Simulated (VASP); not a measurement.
Set up this calculation in VASP 6.6.1, as the native input.

| Item | Value |
| --- | --- |
| Task | relaxation of the atoms |
| Functional | PBE |
| Potentials or basis | VASP PAW PBE potentials, release 64 (Cr_pv, Cl, O) |
| Cutoff | 520 eV |
| k mesh | 10 × 10 × 1 |
| Occupations | gaussian, width 0.05 eV |
| Spin | collinear spin, ferromagnetic start |
| Starting moments | [3.0, 3.0, 0.0, 0.0, 0.0, 0.0] μB |
| Dipole correction | yes |
| Further INCAR settings | ALGO = Normal; EDIFF = 1e-07; IBRION = 2; EDIFFG = -0.003; NSW = 100 |

The structure of CrClO lies in POSCAR:

```
CrClO
1.0
    3.1900756200      0.0000000000      0.0000000000
    0.0000000000      3.8665605400      0.0000000000
    0.0000000000      0.0000000000     23.0669588340
Cr Cl O
2 2 2
Direct
    0.5000000000      0.5000000000      0.4634420185
    0.0000000000      0.0000000000      0.5365579815
    0.0000000000      0.5000000000      0.3901684684
    0.5000000000      0.0000000000      0.6098315316
    0.5000000000      0.0000000000      0.4820099347
    0.0000000000      0.5000000000      0.5179900653
```

One way to write it, as run:

INCAR

```
SYSTEM = CrClO
ALGO = Normal
DIPOL = 0.5 0.5 0.500
EDIFF = 1E-7
EDIFFG = -0.003
ENCUT = 520
GGA = PE
IBRION = 2
IDIPOL = 3
ISIF = 2
ISMEAR = 0
ISPIN = 2
KPAR = 4
LASPH = .True.
LCHARG = .False.
LDIPOL = .True.
LMAXMIX = 4
LORBIT = 11
LREAL = .False.
LWAVE = .False.
MAGMOM = 3 3 0 0 0 0
NELM = 120
NSW = 100
PREC = Accurate
SIGMA = 0.05
```

KPOINTS

```
k-points
0
Gamma
  10 10 1
  0 0 0
```

Potentials or basis: VASP PAW PBE potentials, release 64 (Cr_pv, Cl, O).

The run is started by

```console
$ cat potpaw_PBE.64/Cr_pv/POTCAR potpaw_PBE.64/Cl/POTCAR potpaw_PBE.64/O/POTCAR > POTCAR
$ mpirun -np 4 vasp_std > vasp.out
```

It gave:

```yaml
Energy_gained_by_relaxing: 1.1 meV/atom
Ionic_steps: 7
Band_gap_on_the_k_mesh: 0.71 eV, indirect (least direct gap 0.85 eV)
Net_moment: 6.00 μB per cell
Site_moments: Cr +2.85; Cl +0.00; O -0.01 μB
Valence_electrons_inside_the_program's_atomic_spheres: Cr 10.63; Cl 5.14; O 5.03
```

Caveat: only a ferromagnetic start was run, and an antiferromagnetic order may lie lower in energy; without dispersion, layers of such crystals drift apart on relaxing, which shifts levels and gaps.

Run time: 25 min on 4 MPI ranks on Intel(R) Xeon(R) 6975P-C (Granite Rapids), on a shared host, peak memory 0.8 GiB a rank.
